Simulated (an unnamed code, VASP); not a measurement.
**Cross-check of ZrTi27O56 (amorphous TiO2) between VASP and the unnamed code**

Aim: how closely do two programs agree when they are given the same cell, functional and k mesh? Of the first pair: The structure shown is the start of the unnamed-code relaxation below; VASP solves that cell, so the two are compared at the walk's first step.

Main program and level: unnamed code; plane waves, with VASP 6.6.1 beside it; revPBE.

### Step 1. Starting point

The cell holds 84 atoms: 27 Ti, 1 Zr and 56 O. Cell: a = 10.458 Å, b = 10.458 Å, c = 10.458 Å, α = 90.0°, β = 90.0°, γ = 90.0°. It derives from TiO2 (amorphous TiO2). As first built, before any earlier steps moved the atoms or strained the cell (in the runner's words): 84 atoms (28 Ti, 56 O) placed at random at 3.55 g/cm^3, melted at 5000 K for 10 ps at fixed volume with the Morse and Coulomb pair potential with partial charges (Pedone, Malavasi, Menziani, Cormack and Segre, J. Phys. Chem. B 110, 11780 (2006)). Quenched from 5000 K to 300 K at 10 K/ps and fixed volume, held 10 ps at zero pressure. Nearest the centre at fractional (0.386, 0.207, 0.536): Zr28 at 0.00 Å, O49 at 1.87 Å, O44 at 1.87 Å, O68 at 1.89 Å, O60 at 1.97 Å, O54 at 2.06 Å, O42 at 2.70 Å, Ti9 at 3.17 Å.

### Step 2. The unnamed code: relaxation, revPBE

The unnamed code runs on its default PAW (the set named soft_2) files.

The two programs are compared at the cell with which this relaxation starts, whose forces are those of its first step.

input.yaml

```yaml
crystal:
  lattice:
    - [10.45772, 0.0, 0.0]
    - [0.0, 10.45772, 0.0]
    - [0.0, 0.0, 10.45772]
  atoms:
    - { symbol: Ti, position: [0.18222, 0.87046, 0.35719] }
    - { symbol: Zr, position: [0.386, 0.2073, 0.53568], spin: 0.6 }
    - { symbol: Ti, position: [0.36303, 0.09455, 0.19789] }
    - { symbol: Ti, position: [0.66642, 0.93907, 0.94643] }
    - { symbol: Ti, position: [0.81475, 0.26602, 0.21885] }
    - { symbol: Ti, position: [0.03353, 0.68563, 0.73108] }
    - { symbol: Ti, position: [0.09418, 0.58247, 0.17072] }
    - { symbol: Ti, position: [0.08736, 0.11147, 0.53289] }
    - { symbol: Ti, position: [0.85648, 0.39411, 0.79087] }
    - { symbol: Ti, position: [0.26354, 0.3472, 0.29627] }
    - { symbol: Ti, position: [0.12123, 0.90084, 0.96092] }
    - { symbol: Ti, position: [0.32283, 0.45007, 0.92553] }
    - { symbol: Ti, position: [0.26652, 0.51674, 0.59484] }
    - { symbol: Ti, position: [0.08368, 0.24723, 0.99721] }
    - { symbol: Ti, position: [0.48707, 0.66521, 0.38195] }
    - { symbol: Ti, position: [0.78039, 0.66977, 0.03645] }
    - { symbol: Ti, position: [0.60957, 0.247, 0.87338] }
    - { symbol: Ti, position: [0.5776, 0.99378, 0.41755] }
    - { symbol: Ti, position: [0.96884, 0.42258, 0.47572] }
    - { symbol: Ti, position: [0.54451, 0.44767, 0.11588] }
    - { symbol: Ti, position: [0.31515, 0.1203, 0.85972] }
    - { symbol: Ti, position: [0.40605, 0.74169, 0.05612] }
    - { symbol: Ti, position: [0.85989, 0.72986, 0.4739] }
    - { symbol: Ti, position: [0.88222, 0.9347, 0.20062] }
    - { symbol: Ti, position: [0.78678, 0.06376, 0.66617] }
    - { symbol: Ti, position: [0.6305, 0.67155, 0.71709] }
    - { symbol: Ti, position: [0.31916, 0.82672, 0.67571] }
    - { symbol: Ti, position: [0.66881, 0.41524, 0.50968] }
    - { symbol: O, position: [0.72608, 0.03625, 0.50759] }
    - { symbol: O, position: [0.73147, 0.73231, 0.59188] }
    - { symbol: O, position: [0.95832, 0.28805, 0.12229] }
    - { symbol: O, position: [0.98262, 0.30088, 0.86301] }
    - { symbol: O, position: [0.37167, 0.08213, 0.01676] }
    - { symbol: O, position: [0.65406, 0.11109, 0.97438] }
    - { symbol: O, position: [0.60667, 0.53724, 0.39781] }
    - { symbol: O, position: [0.52567, 0.06472, 0.26279] }
    - { symbol: O, position: [0.08985, 0.50954, 0.58159] }
    - { symbol: O, position: [0.11577, 0.4546, 0.29355] }
    - { symbol: O, position: [0.06621, 0.99555, 0.39298] }
    - { symbol: O, position: [0.71316, 0.68632, 0.87583] }
    - { symbol: O, position: [0.21319, 0.69101, 0.71675] }
    - { symbol: O, position: [0.46117, 0.18387, 0.78179] }
    - { symbol: O, position: [0.93386, 0.55569, 0.79508] }
    - { symbol: O, position: [0.32878, 0.18497, 0.36729], spin: 0.6 }
    - { symbol: O, position: [0.28815, 0.94705, 0.23936] }
    - { symbol: O, position: [0.13103, 0.71954, 0.27734] }
    - { symbol: O, position: [0.47991, 0.76587, 0.70805] }
    - { symbol: O, position: [0.27394, 0.94757, 0.79841] }
    - { symbol: O, position: [0.46178, 0.04561, 0.53271], spin: 0.6 }
    - { symbol: O, position: [0.93602, 0.61157, 0.09883] }
    - { symbol: O, position: [0.01713, 0.812, 0.8556] }
    - { symbol: O, position: [0.81188, 0.34265, 0.37511] }
    - { symbol: O, position: [0.84825, 0.39742, 0.60417] }
    - { symbol: O, position: [0.30473, 0.38111, 0.4915], spin: 0.6 }
    - { symbol: O, position: [0.89762, 0.57621, 0.4122] }
    - { symbol: O, position: [0.11229, 0.08409, 0.94248] }
    - { symbol: O, position: [0.81361, 0.0888, 0.22957] }
    - { symbol: O, position: [0.24098, 0.28563, 0.90666] }
    - { symbol: O, position: [0.24321, 0.78575, 0.01376] }
    - { symbol: O, position: [0.55298, 0.29351, 0.51868], spin: 0.6 }
    - { symbol: O, position: [0.36044, 0.63413, 0.4982] }
    - { symbol: O, position: [0.99004, 0.76817, 0.58406] }
    - { symbol: O, position: [0.65898, 0.59323, 0.12433] }
    - { symbol: O, position: [0.41817, 0.69929, 0.22413] }
    - { symbol: O, position: [0.22547, 0.23558, 0.16449] }
    - { symbol: O, position: [0.47913, 0.35278, 0.97496] }
    - { symbol: O, position: [0.51936, 0.85871, 0.98671] }
    - { symbol: O, position: [0.23733, 0.15486, 0.62482], spin: 0.6 }
    - { symbol: O, position: [0.62153, 0.5075, 0.66209] }
    - { symbol: O, position: [0.96096, 0.07447, 0.64709] }
    - { symbol: O, position: [0.25964, 0.87197, 0.5144] }
    - { symbol: O, position: [0.73073, 0.21504, 0.73781] }
    - { symbol: O, position: [0.43681, 0.58474, 0.98688] }
    - { symbol: O, position: [0.4072, 0.42494, 0.22765] }
    - { symbol: O, position: [0.18795, 0.50952, 0.0349] }
    - { symbol: O, position: [0.84448, 0.83257, 0.33203] }
    - { symbol: O, position: [0.77642, 0.85645, 0.06942] }
    - { symbol: O, position: [0.72667, 0.94317, 0.78272] }
    - { symbol: O, position: [0.66091, 0.32782, 0.15806] }
    - { symbol: O, position: [0.32867, 0.47156, 0.75472] }
    - { symbol: O, position: [0.03125, 0.91685, 0.11248] }
    - { symbol: O, position: [0.55896, 0.82087, 0.41076] }
    - { symbol: O, position: [0.72079, 0.39189, 0.90016] }
    - { symbol: O, position: [0.05068, 0.26096, 0.45963] }
magnetization:
  spin_polarized: true
kpoints:
  mp_grid: { grid: [1, 1, 1] }
hamiltonian:
  xc: revpbe
scf:
  occupations: { method: fermi_dirac, width: 0.025 }
  lower_state_search: "off"
output:
  forces: true
  eigenvalues: true
relax:
  f_tol: 0.05
  max_steps: 90
```

On the command line:

```console
$ dft run input.yaml --threads 4 --pin off --max-ram 8192MiB --backend cpu --events-out ev --progress --plain --runs-dir out
```

Numbers of over 12 decimals in the logs are rounded to 6 here.

Log:

```text
Engine: dft, x86_64-unknown-linux-gnu
Pseudopotentials: kind: paw
Pseudopotential: Ti, paw, valence charge 12, recommended cutoff 420 eV (normal), Ti.paw
Pseudopotential: Zr, paw, valence charge 12, recommended cutoff 420 eV (normal), Zr.paw
Pseudopotential: O, paw, valence charge 6, recommended cutoff 420 eV (normal), O.paw
Functional definition: revPBE
  parameter kappa = 1.245
  parameter beta = 0.066725
  exchange = pbe_x(kappa = kappa, mu = beta*pi^2/3)
  correlation = pbe_c(beta = beta)
Crystal: 84 atoms, lattice volume = 1143.697 Å³
Basis set: ecut = 420 eV, 22335 PW (Γ), exchange–correlation on 144×144×144 points (8 copies of the dense FFT grid, shifted against one another)
Bands: 422, of which v1, the nominal top of the filled ones, is band 336 counted from 1 (335 counted from 0)
Symmetry: 1 space group operations
Space group: P1 (ITA 1), of the structure as read, at distance tolerance 1.0e-4 Å
Magnetic group: BNS 1.1 (UNI 1), of the structure as read, at distance tolerance 1.0e-4 Å
k-points: 1
Non-local potential: Ti, projectors of the file, l = 0: 3, l = 1: 2, l = 2: 3, l = 3: 1
Non-local potential: Zr, projectors of the file, l = 0: 3, l = 1: 2, l = 2: 2, l = 3: 2
Non-local potential: O, projectors of the file, l = 0: 2, l = 1: 2, l = 2: 1
PAW form: soft (Blöchl's): semilocal exchange-correlation on the pseudo side does not see the compensation charge
PAW frozen core: Ti, regenerated for the run's functional, and the local potential with it (the file was generated under x = pbe(κ = 0.804, μ = 0.219515), c = pbe(β = 0.066725))
PAW frozen core: Zr, regenerated for the run's functional, and the local potential with it (the file was generated under x = pbe(κ = 0.804, μ = 0.219515), c = pbe(β = 0.066725))
PAW frozen core: O, regenerated for the run's functional, and the local potential with it (the file was generated under x = pbe(κ = 0.804, μ = 0.219515), c = pbe(β = 0.066725))
PAW one-centre angular grid: Ti, 590 points (default); XC on 64 Gauss nodes
PAW one-centre angular grid: Zr, 590 points (default); XC on 64 Gauss nodes
PAW one-centre angular grid: O, 110 points (default); XC on 64 Gauss nodes
Initial density: superposition of atomic densities (chi_scale 0.1, normalization cell, long waves kept (reshape's long-wave potential 0.13 eV rms))
Starting moments: Σ|m| = 3.6 μB on 6 of 84 sites
Initial wavefunctions: pseudopotential atomic-orbital guess
Functional: x = revpbe(κ = 1.245, μ = 0.219515), c = pbe(β = 0.066725)
SCF iter   1: F=—  HF=-103728.422478 eV  |F-HF|=—  |Δ(HF+E_count)|=         —  Δρ=3.51e-2 (↑2.83e-2 ↓3.51e-2)  dr2=5.11e1  dr2_m=1.29e0  M=0.000 μB ∫|m|=0.782 μB  β_m=0.30  ethr=3.10e-3  ⟨swp⟩=5.0  Hψ=3120  notcnv=0  defer=43
preconditioner: auto → Resta (q_TF=auto, 2.497 Å⁻¹)  ε∞=6.8  [insulator: Δε(μ)=2.734 eV  Ē_g=9.660 eV  σ=0.025 eV  W_gap=1.00  n_scr=304 (ndim 8)  ℏωp=23.2 eV  f_vac=0.017  D(μ)=0.00/eV (n_scr^D=0)  ε∞_Penn≈6.8]
spin=Collinear: Resta preconditioning applied to the charge; magnetization (m = ρ↑ − ρ↓) channel mixes plain (no charge-response kernel on spin).
SCF iter   2: F=—  HF=-103722.359197 eV  |F-HF|=—  |Δ(HF+E_count)|=    6.06e0  Δρ=2.38e-2 (↑2.07e-2 ↓2.38e-2)  dr2=2.57e1  dr2_m=6.78e-1  M=0.000 μB ∫|m|=0.668 μB  β_m=0.30  ethr=3.10e-3  ⟨swp⟩=2.5  Hψ=1392  notcnv=0  defer=144
SCF iter   3: F=—  HF=-103718.152628 eV  |F-HF|=—  |Δ(HF+E_count)|=    4.21e0  Δρ=1.17e-2 (↑1.17e-2 ↓1.06e-2)  dr2=4.34e0  dr2_m=3.73e-1  M=0.000 μB ∫|m|=0.574 μB  β_m=0.30  ethr=3.10e-3  ⟨swp⟩=2.5  Hψ=1259  notcnv=0  defer=146
SCF iter   4: F=—  HF=-103718.276574 eV  |F-HF|=—  |Δ(HF+E_count)|=   1.24e-1  Δρ=7.76e-3 (↑7.76e-3 ↓6.42e-3)  dr2=9.94e-1  dr2_m=2.11e-1  M=0.000 μB ∫|m|=0.455 μB  β_m=0.30  ethr=6.46e-4  ⟨swp⟩=2.5  Hψ=1407  notcnv=0  defer=148
SCF iter   5: F=—  HF=-103718.677501 eV  |F-HF|=—  |Δ(HF+E_count)|=   4.01e-1  Δρ=4.24e-3 (↑4.00e-3 ↓4.24e-3)  dr2=2.39e-1  dr2_m=1.19e-1  M=0.000 μB ∫|m|=0.344 μB  β_m=0.30  ethr=1.48e-4  ⟨swp⟩=5.0  Hψ=1077  notcnv=0  defer=148
SCF iter   6: F=—  HF=-103718.945949 eV  |F-HF|=—  |Δ(HF+E_count)|=   2.68e-1  Δρ=2.91e-3 (↑2.87e-3 ↓2.91e-3)  dr2=6.34e-2  dr2_m=6.84e-2  M=0.000 μB ∫|m|=0.277 μB  β_m=0.30  ethr=3.56e-5  ⟨swp⟩=5.0  Hψ=1184  notcnv=0  defer=148
SCF iter   7: F=—  HF=-103719.053939 eV  |F-HF|=—  |Δ(HF+E_count)|=   1.08e-1  Δρ=2.06e-3 (↑2.06e-3 ↓2.06e-3)  dr2=1.71e-2  dr2_m=4.00e-2  M=0.000 μB ∫|m|=0.222 μB  β_m=0.30  ethr=9.43e-6  ⟨swp⟩=4.5  Hψ=1621  notcnv=0  defer=146
Mixer restart at iter 7: flushing history
spin-set hold released at iteration 7 (site moments contracting): the magnetisation degrees of freedom join the quasi-Newton model from the next iteration; the mixer history was flushed
[...]
--- Relaxed structure (11 steps of the walk, 10 accepted, 0 SCFs on fresh bases) ---
  F+E_penalty+E_count = -103720.47019741 eV   max|allowed force component| = 3.561e-2 eV/Å
  atoms:
    - { symbol: Ti, position: [0.182671, 0.868467, 0.360215] }
    - { symbol: Zr, position: [0.397572, 0.213304, 0.563649] }
    - { symbol: Ti, position: [0.363838, 0.094900, 0.204684] }
    - { symbol: Ti, position: [0.661690, 0.943480, 0.950563] }
    - { symbol: Ti, position: [0.813430, 0.266943, 0.213752] }
    - { symbol: Ti, position: [0.035997, 0.683871, 0.725723] }
    - { symbol: Ti, position: [0.090928, 0.581195, 0.173335] }
    - { symbol: Ti, position: [0.081449, 0.108683, 0.537767] }
    - { symbol: Ti, position: [0.855630, 0.395507, 0.783206] }
    - { symbol: Ti, position: [0.259484, 0.340249, 0.296327] }
    - { symbol: Ti, position: [0.121156, 0.899170, 0.956742] }
    - { symbol: Ti, position: [0.321377, 0.451706, 0.926851] }
    - { symbol: Ti, position: [0.269164, 0.520926, 0.597279] }
    - { symbol: Ti, position: [0.080208, 0.248004, 0.991789] }
    - { symbol: Ti, position: [0.488996, 0.663094, 0.379661] }
    - { symbol: Ti, position: [0.777222, 0.671734, 0.041074] }
    - { symbol: Ti, position: [0.607167, 0.251189, 0.870916] }
    - { symbol: Ti, position: [0.579827, 0.988900, 0.416438] }
    - { symbol: Ti, position: [0.979726, 0.422849, 0.469333] }
    - { symbol: Ti, position: [0.539844, 0.447639, 0.118242] }
    - { symbol: Ti, position: [0.307588, 0.119166, 0.863594] }
    - { symbol: Ti, position: [0.402907, 0.742399, 0.057866] }
    - { symbol: Ti, position: [0.860346, 0.735370, 0.475648] }
    - { symbol: Ti, position: [0.882998, 0.935990, 0.198546] }
    - { symbol: Ti, position: [0.780480, 0.059941, 0.666181] }
    - { symbol: Ti, position: [0.637606, 0.675239, 0.717802] }
    - { symbol: Ti, position: [0.323231, 0.825524, 0.677305] }
    - { symbol: Ti, position: [0.684984, 0.420704, 0.501152] }
    - { symbol: O, position: [0.728932, 0.031824, 0.504423] }
    - { symbol: O, position: [0.736698, 0.748589, 0.597965] }
    - { symbol: O, position: [0.954695, 0.289846, 0.114760] }
    - { symbol: O, position: [0.979273, 0.300142, 0.857152] }
    - { symbol: O, position: [0.370953, 0.088522, 0.016798] }
    - { symbol: O, position: [0.649119, 0.116336, 0.973901] }
    - { symbol: O, position: [0.608670, 0.536894, 0.390687] }
    - { symbol: O, position: [0.526884, 0.059052, 0.260653] }
    - { symbol: O, position: [0.091713, 0.515000, 0.580421] }
    - { symbol: O, position: [0.107052, 0.454348, 0.299805] }
    - { symbol: O, position: [0.066795, 0.992762, 0.397143] }
    - { symbol: O, position: [0.715439, 0.683076, 0.879055] }
    - { symbol: O, position: [0.216537, 0.689560, 0.718266] }
    - { symbol: O, position: [0.450496, 0.191639, 0.769596] }
    - { symbol: O, position: [0.932954, 0.555155, 0.788810] }
    - { symbol: O, position: [0.334098, 0.188282, 0.365282] }
    - { symbol: O, position: [0.286795, 0.947593, 0.241595] }
    - { symbol: O, position: [0.128369, 0.718875, 0.278734] }
    - { symbol: O, position: [0.482550, 0.762755, 0.710126] }
    - { symbol: O, position: [0.277231, 0.943488, 0.803293] }
    - { symbol: O, position: [0.466159, 0.035108, 0.533949] }
    - { symbol: O, position: [0.933053, 0.611828, 0.101428] }
    - { symbol: O, position: [0.018323, 0.809578, 0.851516] }
    - { symbol: O, position: [0.820780, 0.346122, 0.367532] }
[...]
- { symbol: O, position: [0.773513, 0.859034, 0.070509] }
    - { symbol: O, position: [0.719278, 0.942309, 0.787114] }
    - { symbol: O, position: [0.656756, 0.327900, 0.158751] }
    - { symbol: O, position: [0.333163, 0.469744, 0.755001] }
    - { symbol: O, position: [0.029995, 0.920714, 0.107057] }
    - { symbol: O, position: [0.566295, 0.815631, 0.407011] }
    - { symbol: O, position: [0.717987, 0.389254, 0.895569] }
    - { symbol: O, position: [0.056213, 0.260227, 0.459976] }
```

It took 3.2 min on 4 threads of Intel Xeon Platinum 8488C (Sapphire Rapids), shared host; peak memory 2.9 GiB.

(Continued in part 2 of 2.)

[Lines on the potential files, build, host, timing and source positions are cut from VASP's logs without a mark.]

[Logs are printed without paths, hosts, clocks, repeated set-up lines and the standing remarks that a program may print on its own settings, such as how far it seeks lower states.]

[Hosts, paths, dates, database ids (printed as entryN), source tags and the programs' standing remarks are cut or masked in the printed files.]

[VASP runs that did not converge can be left out without a line of their own.]
